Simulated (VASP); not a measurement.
Set up this calculation in VASP 6.6.1, as the native input.

```
Task                   : md scan
Functional             : PBEsol
Potentials or basis    : VASP PAW PBE potentials, release 64 (I, Na)
Cutoff                 : 300 eV
k mesh                 : 4 × 4 × 4
Occupations            : gaussian, width 0.03 eV
Spin                   : no spin polarisation
Mode name              : optical mode at Gamma along x
Step ang               : 0.02
Start ang              : -0.08
Mode mass amu          : 19.4638
Ladder                 : scan
Ladder role            : point
Ladder axis            : ENCUT
Ladder value           : 300
Further INCAR settings : ALGO = Normal; EDIFF = 1e-07; ISYM = 0; IBRION = 0; POTIM = 1; NSW = 9
```

The structure of NaI lies in POSCAR:

```
NaI
1.0
    0.0000000000      3.2364000000      3.2364000000
    3.2364000000      0.0000000000      3.2364000000
    3.2364000000      3.2364000000      0.0000000000
I Na
1 1
Direct
    0.5018956034      0.4981043966      0.4981043966
   -0.0104638083      0.0104638083      0.0104638083

    0.0030674654   0.0000000000   0.0000000000
   -0.0169325346   0.0000000000   0.0000000000
```

The input as run:

INCAR

```
GGA = PS
PREC = Accurate
ENCUT = 300
EDIFF = 1E-7
ALGO = Normal
LREAL = F
LASPH = T
ISMEAR = 0
SIGMA = 0.03
ISYM = 0
LWAVE = F
LCHARG = F
IBRION = 0
SMASS = -2
POTIM = 1
NSW = 9
NELMIN = 4
KPAR = 2
```

KPOINTS

```
Automatic mesh
0
Gamma
  4 4 4
  0 0 0
```

Potentials or basis: VASP PAW PBE potentials, release 64 (I, Na).

Run with:

```bash
$ cat potpaw_PBE.64/I/POTCAR potpaw_PBE.64/Na/POTCAR > POTCAR
$ mpirun -np 2 vasp_std > vasp.out
```

Run time: 19 s on 2 MPI ranks on Intel(R) Xeon(R) 6975P-C (Granite Rapids), with other jobs on the host, peak memory 0.15 GiB a rank.
